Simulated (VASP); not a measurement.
# HfO2: structure and properties in VASP, part 2 of 5

What structure does HfO2 take at this level, and what are its properties? The start is a computed cell from the Materials Project.

VASP 6.6.1; PBE; plane waves and PAW (Hf_pv, O).

So far, gap on the k-mesh (eV): step 2 (relaxing cell and atoms (PBE)) 4.68.

**3. Second relaxation**

The basis stayed that of the start cell while the cell moved. A rerun from the cell reached resets it; the error of the finite cutoff stays.

Input file INCAR:

```
SYSTEM = HfO2
PREC = Accurate
ENCUT = 520
EDIFF = 1E-06
NELM = 100
ISMEAR = 0
SIGMA = 0.05
LREAL = .FALSE.
ALGO = Normal
GGA = PE
NBANDS = 28
LASPH = .TRUE.
LORBIT = 11
LWAVE = .FALSE.
LCHARG = .FALSE.
KPAR = 4
IBRION = 2
NSW = 60
ISIF = 3
EDIFFG = -0.01
```

Input file POSCAR:

```
HfO2
1.0
    3.5893834802      0.0000000000      0.0000000000
    0.0000000000      3.5893834802      0.0000000000
    0.0000000000      0.0000000000      5.2295948653
Hf O
2 4
Direct
    0.5000000000      0.5000000000      0.5000000000
    0.0000000000      0.0000000000      0.0000000000
    0.0000000000      0.5000000000      0.6948618607
    0.5000000000      0.0000000000      0.8051381393
    0.5000000000      0.0000000000      0.3051381393
    0.0000000000      0.5000000000      0.1948618607
```

Input file KPOINTS:

```
Automatic mesh
0
Gamma
6 6 4
0 0 0
```

Potentials, in the order of the species: Hf_pv and O (PBE family, release 64).

The run is started by

```sh
$ mpirun -np 4 vasp_std
```

Output:

```text
[... set-up lines as in an earlier step ...]
 entering main loop
       N       E                     dE             d eps       ncg     rms          rms(c)
DAV:   1     0.255192145976E+03    0.25519E+03   -0.25539E+04  1680   0.157E+03
DAV:   2    -0.580869545806E+02   -0.31328E+03   -0.30604E+03  2136   0.379E+02
DAV:   3    -0.717150703377E+02   -0.13628E+02   -0.13589E+02  2008   0.741E+01
DAV:   4    -0.718535120481E+02   -0.13844E+00   -0.13833E+00  2280   0.823E+00
DAV:   5    -0.718546536734E+02   -0.11416E-02   -0.11415E-02  2112   0.690E-01    0.711E+01
DAV:   6    -0.608939691152E+02    0.10961E+02   -0.59844E+01  1912   0.420E+01    0.601E+01
DAV:   7    -0.607374221013E+02    0.15655E+00   -0.24559E+00  2068   0.106E+01    0.366E+01
DAV:   8    -0.607227382723E+02    0.14684E-01   -0.29069E-01  2036   0.435E+00    0.736E+00
DAV:   9    -0.607032218898E+02    0.19516E-01   -0.86373E-02  1880   0.196E+00    0.259E+00
DAV:  10    -0.607026235078E+02    0.59838E-03   -0.76295E-03  2136   0.581E-01    0.631E-02
DAV:  11    -0.607026952432E+02   -0.71735E-04   -0.46992E-04  2084   0.145E-01    0.158E-01
DAV:  12    -0.607027254846E+02   -0.30241E-04   -0.58496E-05  2100   0.457E-02    0.129E-01
DAV:  13    -0.607027276913E+02   -0.22067E-05   -0.34993E-06  1948   0.128E-02    0.510E-03
DAV:  14    -0.607027281750E+02   -0.48370E-06   -0.35060E-07  1156   0.396E-03
   1 F= -.60702728E+02 E0= -.60702728E+02  d E =-.607027E+02
 curvature:   0.00 expect dE= 0.000E+00 dE for cont linesearch  0.000E+00
 trial: gam= 0.00000 g(F)=  0.201E-05 g(S)=  0.594E-04 ort = 0.000E+00 (trialstep = 0.100E+01)
 search vector abs. value=  0.614E-04
 reached required accuracy - stopping structural energy minimisation
```

Wall time 7 s (4 MPI ranks of AMD EPYC 9R45, shared host); peak memory 0.7 GiB.

From OUTCAR (step 3):

```text
  LATTYP: Found a simple tetragonal cell.
 ALAT       =     3.5893834802
 C/A-ratio  =     1.4569618694

 Found     30 irreducible k-points:

   ENCUT  =  520.0 eV  38.22 Ry    6.18 a.u.   6.67  6.67  9.72*2*pi/ulx,y,z

   NELECT =      44.0000    total number of electrons

 E-fermi :   3.5679

 k-point     1 :       0.0000    0.0000    0.0000
  band No.  band energies     occupation
    ...
     18       1.9701      2.00000
     19       2.5402      2.00000
     20       3.1512      2.00000
     21       3.2141      2.00000
     22       3.2141      2.00000
     23       7.9685      0.00000
     24       7.9743      0.00000
     25       9.1817      0.00000
     26       9.3431      0.00000
     27       9.6748      0.00000
    ...

 k-point     2 :       0.1667    0.0000    0.0000
  band No.  band energies     occupation
    ...
     18       1.7488      2.00000
     19       2.5693      2.00000
     20       2.7339      2.00000
     21       3.0292      2.00000
     22       3.2023      2.00000
     23       8.2468      0.00000
     24       8.4052      0.00000
     25       9.1068      0.00000
     26       9.3383      0.00000
     27      10.2498      0.00000
    ...

  Total       -0.0517675     -0.0517675     -0.0449716      0.0000000      0.0000000      0.0000000
  in kB       -1.2310048     -1.2310048     -1.0694024      0.0000000      0.0000000      0.0000000
  external PRESSURE =      -1.1771373 kB  Pullay stress =       0.0000000 kB

  energy-cutoff  :      520.00
  volume of cell :       67.38
      direct lattice vectors                 reciprocal lattice vectors
     3.589383480  0.000000000  0.000000000     0.278599377  0.000000000  0.000000000
     0.000000000  3.589383480  0.000000000     0.000000000  0.278599377  0.000000000
     0.000000000  0.000000000  5.229594865     0.000000000  0.000000000  0.191219401

 POSITION                                       TOTAL-FORCE (eV/Angst)
 -----------------------------------------------------------------------------------
      1.79469      1.79469      2.61480        -0.000000      0.000000      0.000000
      0.00000      0.00000      0.00000         0.000000      0.000000      0.000000
      0.00000      1.79469      3.63385        -0.000000     -0.000000     -0.003231
      1.79469      0.00000      4.21055        -0.000000      0.000000      0.003231
      1.79469      0.00000      1.59575        -0.000000      0.000000      0.003231
      0.00000      1.79469      1.01905         0.000000      0.000000     -0.003231
 -----------------------------------------------------------------------------------
    total drift:                                0.000000      0.000000      0.000000

  FREE ENERGIE OF THE ION-ELECTRON SYSTEM (eV)
  ---------------------------------------------------
  free  energy   TOTEN  =       -60.7027281750 eV

  energy  without entropy=      -60.7027281750  energy(sigma->0) =      -60.70272817

 total charge
# of ion       s       p       d       tot
------------------------------------------
    1        0.308   6.576   1.441   8.325
    2        0.308   6.576   1.441   8.325
    3        1.562   3.546   0.000   5.108
    4        1.562   3.546   0.000   5.108
    5        1.562   3.546   0.000   5.108
    6        1.562   3.546   0.000   5.108
--------------------------------------------------
tot          6.865  27.334   2.883  37.082

[... 6 parts as in an earlier step ...]

[... 6 further parts left out ...]
```

CONTCAR:

```
HfO2
   1.00000000000000
     3.5893834802000000    0.0000000000000000    0.0000000000000000
     0.0000000000000000    3.5893834802000000    0.0000000000000000
     0.0000000000000000    0.0000000000000000    5.2295948653000002
  Hf              O
     2     4
Direct
     0.5000000000000000    0.5000000000000000    0.5000000000000000
     0.0000000000000000    0.0000000000000000    0.0000000000000000
     0.0000000000000000    0.5000000000000000    0.6948618607000014
     0.5000000000000000    0.0000000000000000    0.8051381392999986
     0.5000000000000000    0.0000000000000000    0.3051381392999986
     0.0000000000000000    0.5000000000000000    0.1948618607000014
```

Little changed from the start: no atom moved by 0.005 Å and no cell edge by 0.1 %.

This step gave:

```
free energy (TOTEN)             : -60.7027 eV
pressure                        : -0.1177 GPa
SCF cycles over all ionic steps : 14
```

It ends with a largest force of 0.003 eV/Å and a pressure of -0.12 GPa. The volume moved by under 0.01 %: the run met its threshold at the first step.

**4. Density, ELF and potential (PBE)**

A single point on the relaxed cell gives a clean self-consistent state, with density, ELF and potential written out.

Edit INCAR of step 3 so:

```diff
@@ -14,7 +14,5 @@
 LWAVE = .FALSE.
-LCHARG = .FALSE.
-KPAR = 4
-IBRION = 2
-NSW = 60
-ISIF = 3
-EDIFFG = -0.01
+LCHARG = .TRUE.
+ISIF = 2
+LELF = .TRUE.
+LVHAR = .TRUE.
```

POSCAR is that of step 3.

KPOINTS is that of step 3.

The run is started by

```sh
$ mpirun -np 4 vasp_std
```

Output:

```text
[banner, memory and clock lines left out]
running    4 mpi-ranks, on    1 nodes
 distrk:  each k-point on    4 cores,    1 groups
 distr:  one band on    1 cores,    4 groups

 POSCAR found type information on POSCAR HfO
 POSCAR found :  2 types and       6 ions
 LDA part: xc-table for (Slater+PW92), standard interpolation
 POSCAR, INCAR and KPOINTS ok, starting setup
 FFT: planning ... GRIDC
 FFT: planning ... GRID_SOFT
 FFT: planning ... GRID
 WAVECAR not read
 entering main loop
       N       E                     dE             d eps       ncg     rms          rms(c)
[... 2 cycles as in an earlier step ...]
DAV:   3    -0.717150703379E+02   -0.13628E+02   -0.13589E+02  2008   0.741E+01
DAV:   4    -0.718535120482E+02   -0.13844E+00   -0.13833E+00  2280   0.823E+00
[... 2 cycles as in an earlier step ...]
DAV:   7    -0.607374221014E+02    0.15655E+00   -0.24559E+00  2068   0.106E+01    0.366E+01
[... 3 cycles as in an earlier step ...]
DAV:  11    -0.607026952433E+02   -0.71736E-04   -0.46992E-04  2084   0.145E-01    0.158E-01
DAV:  12    -0.607027254847E+02   -0.30241E-04   -0.58496E-05  2100   0.457E-02    0.129E-01
DAV:  13    -0.607027276913E+02   -0.22065E-05   -0.34993E-06  1948   0.128E-02    0.510E-03
DAV:  14    -0.607027281751E+02   -0.48385E-06   -0.35061E-07  1156   0.396E-03
   1 F= -.60702728E+02 E0= -.60702728E+02  d E =-.862103E-17
```

Elapsed: 7.2 s, on 4 MPI ranks; peak memory 0.44 GiB.

OUTCAR, selected parts (step 4):

```text
 Found     30 irreducible k-points:

   NELECT =      44.0000    total number of electrons

 E-fermi :   3.5679

  Total       -0.0517674     -0.0517674     -0.0449716      0.0000000      0.0000000      0.0000000
  in kB       -1.2310043     -1.2310043     -1.0694023      0.0000000      0.0000000      0.0000000
  external PRESSURE =      -1.1771370 kB  Pullay stress =       0.0000000 kB

 POSITION                                       TOTAL-FORCE (eV/Angst)
 -----------------------------------------------------------------------------------
      1.79469      1.79469      2.61480        -0.000000     -0.000000      0.000000
      0.00000      0.00000      0.00000         0.000000     -0.000000      0.000000
      0.00000      1.79469      3.63385        -0.000000      0.000000     -0.003231
      1.79469      0.00000      4.21055        -0.000000     -0.000000      0.003231
      1.79469      0.00000      1.59575         0.000000     -0.000000      0.003231
      0.00000      1.79469      1.01905        -0.000000      0.000000     -0.003231
 -----------------------------------------------------------------------------------
    total drift:                                0.000000      0.000000      0.000000

  FREE ENERGIE OF THE ION-ELECTRON SYSTEM (eV)
  ---------------------------------------------------
  free  energy   TOTEN  =       -60.7027281751 eV

  energy  without entropy=      -60.7027281751  energy(sigma->0) =      -60.70272818

[... 17 parts as in an earlier step ...]
```

This step gave:

```
SCF cycles : 14
```

Valence electrons inside each PAW sphere by angular momentum. Sphere charges, by row:

```tsv
atom	s (e)	p (e)	d (e)	tot (e)
Hf1	0.308	6.576	1.441	8.325
Hf2	0.308	6.576	1.441	8.325
O3	1.562	3.546	0	5.108
O4	1.562	3.546	0	5.108
O5	1.562	3.546	0	5.108
O6	1.562	3.546	0	5.108
```

ELF in the ac plane at fractional y = 0.000, with atoms of Hf and O within 0.2 Å of it. It is the smooth field of the valence electrons, not physical close to the nuclei.

Values, 20 rows by 14 columns, each cell a mean:
```
0.04 0.14 0.36 0.35 0.27 0.51 0.70 0.73 0.68 0.45 0.26 0.37 0.32 0.10
0.28 0.34 0.38 0.29 0.46 0.75 0.81 0.79 0.81 0.72 0.38 0.31 0.38 0.33
0.43 0.38 0.27 0.29 0.67 0.82 0.71 0.60 0.74 0.82 0.58 0.25 0.29 0.40
0.18 0.13 0.12 0.39 0.77 0.80 0.57 0.38 0.63 0.81 0.71 0.30 0.12 0.14
0.04 0.04 0.11 0.44 0.76 0.81 0.70 0.60 0.73 0.81 0.71 0.34 0.09 0.04
0.02 0.04 0.10 0.35 0.66 0.79 0.81 0.81 0.81 0.78 0.60 0.27 0.08 0.03
0.02 0.03 0.06 0.18 0.42 0.61 0.71 0.74 0.70 0.58 0.36 0.14 0.05 0.03
0.02 0.02 0.03 0.08 0.16 0.26 0.34 0.36 0.33 0.25 0.14 0.06 0.03 0.02
0.01 0.02 0.02 0.05 0.07 0.09 0.11 0.11 0.11 0.09 0.07 0.04 0.02 0.02
0.01 0.02 0.04 0.10 0.19 0.27 0.32 0.34 0.31 0.26 0.17 0.08 0.04 0.02
0.01 0.03 0.09 0.27 0.47 0.60 0.68 0.70 0.67 0.58 0.43 0.22 0.08 0.02
0.02 0.05 0.18 0.46 0.69 0.78 0.80 0.79 0.80 0.78 0.64 0.39 0.15 0.04
0.02 0.06 0.24 0.56 0.77 0.80 0.68 0.58 0.71 0.80 0.73 0.48 0.19 0.05
0.03 0.06 0.23 0.57 0.79 0.78 0.57 0.38 0.62 0.80 0.76 0.49 0.18 0.05
0.03 0.05 0.14 0.48 0.78 0.82 0.71 0.61 0.74 0.82 0.73 0.38 0.11 0.04
0.13 0.12 0.10 0.26 0.63 0.81 0.83 0.81 0.83 0.80 0.55 0.19 0.10 0.12
0.39 0.37 0.26 0.15 0.33 0.61 0.74 0.77 0.73 0.57 0.26 0.16 0.29 0.38
0.36 0.48 0.54 0.31 0.12 0.20 0.31 0.34 0.29 0.17 0.14 0.38 0.55 0.45
0.08 0.25 0.52 0.44 0.14 0.08 0.10 0.11 0.10 0.08 0.19 0.50 0.48 0.20
0.01 0.09 0.39 0.43 0.17 0.16 0.27 0.30 0.25 0.14 0.22 0.46 0.32 0.05
```
Columns run along a (3.6 Å), rows up along c (5.2 Å). Atoms in or near the plane, at fractional coordinates: Hf at (0.00, 0.00), O at (0.50, 0.81), O at (0.50, 0.31).

Valence density in the ac plane at fractional y = 0.000, with atoms of Hf and O within 0.2 Å of it. It is the smooth field of the valence electrons, not physical close to the nuclei.

Values in e/Å³, 20 rows by 14 columns, each cell a mean:
```
3.4 3.1 2.2 1.1 0.6 0.6 0.8 0.9 0.8 0.6 0.6 1.3 2.4 3.2
2.7 2.3 1.5 0.8 0.8 1.4 2.3 2.7 2.1 1.2 0.7 0.9 1.7 2.4
1.4 1.1 0.7 0.6 1.1 2.6 4.8 5.9 4.4 2.2 0.9 0.6 0.8 1.2
0.3 0.3 0.3 0.5 1.2 3.3 6.4 7.7 5.9 2.8 0.9 0.4 0.3 0.3
0.1 0.1 0.2 0.3 1.0 2.5 5.1 6.3 4.6 2.1 0.7 0.3 0.2 0.1
0.1 0.1 0.1 0.2 0.5 1.2 2.4 2.9 2.1 1.1 0.4 0.2 0.1 0.1
0.0 0.0 0.1 0.1 0.2 0.5 0.7 0.8 0.7 0.4 0.2 0.1 0.1 0.0
0.0 0.0 0.0 0.1 0.1 0.2 0.3 0.3 0.3 0.2 0.1 0.1 0.0 0.0
0.0 0.0 0.0 0.1 0.1 0.1 0.2 0.2 0.2 0.1 0.1 0.1 0.0 0.0
0.0 0.0 0.0 0.1 0.1 0.2 0.3 0.3 0.3 0.2 0.1 0.1 0.0 0.0
0.0 0.0 0.1 0.1 0.2 0.5 0.7 0.8 0.7 0.4 0.2 0.1 0.1 0.0
0.0 0.0 0.1 0.2 0.5 1.2 2.2 2.7 2.0 1.0 0.4 0.2 0.1 0.0
0.0 0.1 0.1 0.3 0.9 2.4 4.9 6.1 4.4 2.0 0.7 0.2 0.1 0.1
0.1 0.1 0.1 0.3 1.1 3.2 6.3 7.7 5.7 2.6 0.8 0.3 0.1 0.1
0.1 0.1 0.2 0.3 0.9 2.5 5.0 6.2 4.5 2.1 0.7 0.3 0.1 0.1
0.3 0.2 0.2 0.3 0.6 1.3 2.3 2.9 2.1 1.1 0.5 0.3 0.2 0.3
0.9 0.8 0.5 0.3 0.4 0.6 0.8 1.0 0.8 0.5 0.3 0.4 0.6 0.8
2.4 2.1 1.4 0.6 0.3 0.3 0.3 0.3 0.3 0.2 0.3 0.7 1.5 2.2
3.3 3.1 2.2 1.0 0.3 0.2 0.2 0.2 0.2 0.2 0.4 1.2 2.4 3.2
3.5 3.3 2.5 1.2 0.4 0.3 0.3 0.3 0.3 0.3 0.5 1.5 2.7 3.4
```
Columns run along a (3.6 Å), rows up along c (5.2 Å). Atoms in or near the plane, at fractional coordinates: Hf at (0.00, 0.00), O at (0.50, 0.81), O at (0.50, 0.31).

Electrostatic potential energy in the ac plane at fractional y = 0.000, with atoms of Hf and O within 0.2 Å of it. With pseudopotentials it is smooth inside the atoms' cores, unlike the true potential.

Ten even steps from '_' (-49 eV) to '@' (5 eV), each cell a mean:
```
====++**##%%%%%%%%%%##**++==
++++**######++==++####****++
******####==____..++%%##****
####%%%%##::______==%%%%####
%%%%%%@@%%==____..++@@@@%%%%
@@@@@@@@@@%%++--++%%@@@@@@@@
@@@@@@@@@@@@@@@@@@@@@@@@@@@@
@@@@@@@@@@@@@@@@@@@@@@@@@@@@
@@@@@@@@@@@@@@@@@@@@@@@@@@@@
@@@@@@@@@@@@@@@@@@@@@@@@@@@@
@@@@@@@@@@@@@@@@@@@@@@@@@@@@
@@@@@@@@@@%%++==++%%@@@@@@@@
@@@@@@@@%%==____..++@@@@@@@@
@@@@@@@@%%--______==@@@@@@@@
%%%%@@@@%%==____..++@@@@@@%%
####%%%%@@%%++--++%%@@%%%%##
****##%%%%@@@@%%@@@@%%####**
++++**##%%@@@@@@@@@@##****++
==++++**##%%@@@@@@%%##**++==
====++**##%%@@@@@@%%##**++==
```
Columns run along a (3.6 Å; values clipped at the 3rd and 97th percentile), rows up along c (5.2 Å). Atoms in or near the plane, at fractional coordinates: Hf at (0.00, 0.00), O at (0.50, 0.81), O at (0.50, 0.31).

In this run the pressure is -0.12 GPa, small enough to go on.

[end of part 2 of 5]

[Lines on the potential files, build, host, timing and source positions are cut from VASP's logs without a mark.]

[Logs are printed without paths, hosts, clocks, repeated set-up lines and the standing remarks that a program may print on its own settings, such as how far it seeks lower states.]

[Hosts, paths, dates, database ids (printed as entryN), source tags and the programs' standing remarks are cut or masked in the printed files.]

[A measured line is paired with the nearest computed mode of its activity, which favours agreement.]

[In band tables of VASP the shares of atoms and orbitals are scaled to a sum of 1 inside the atoms' spheres.]
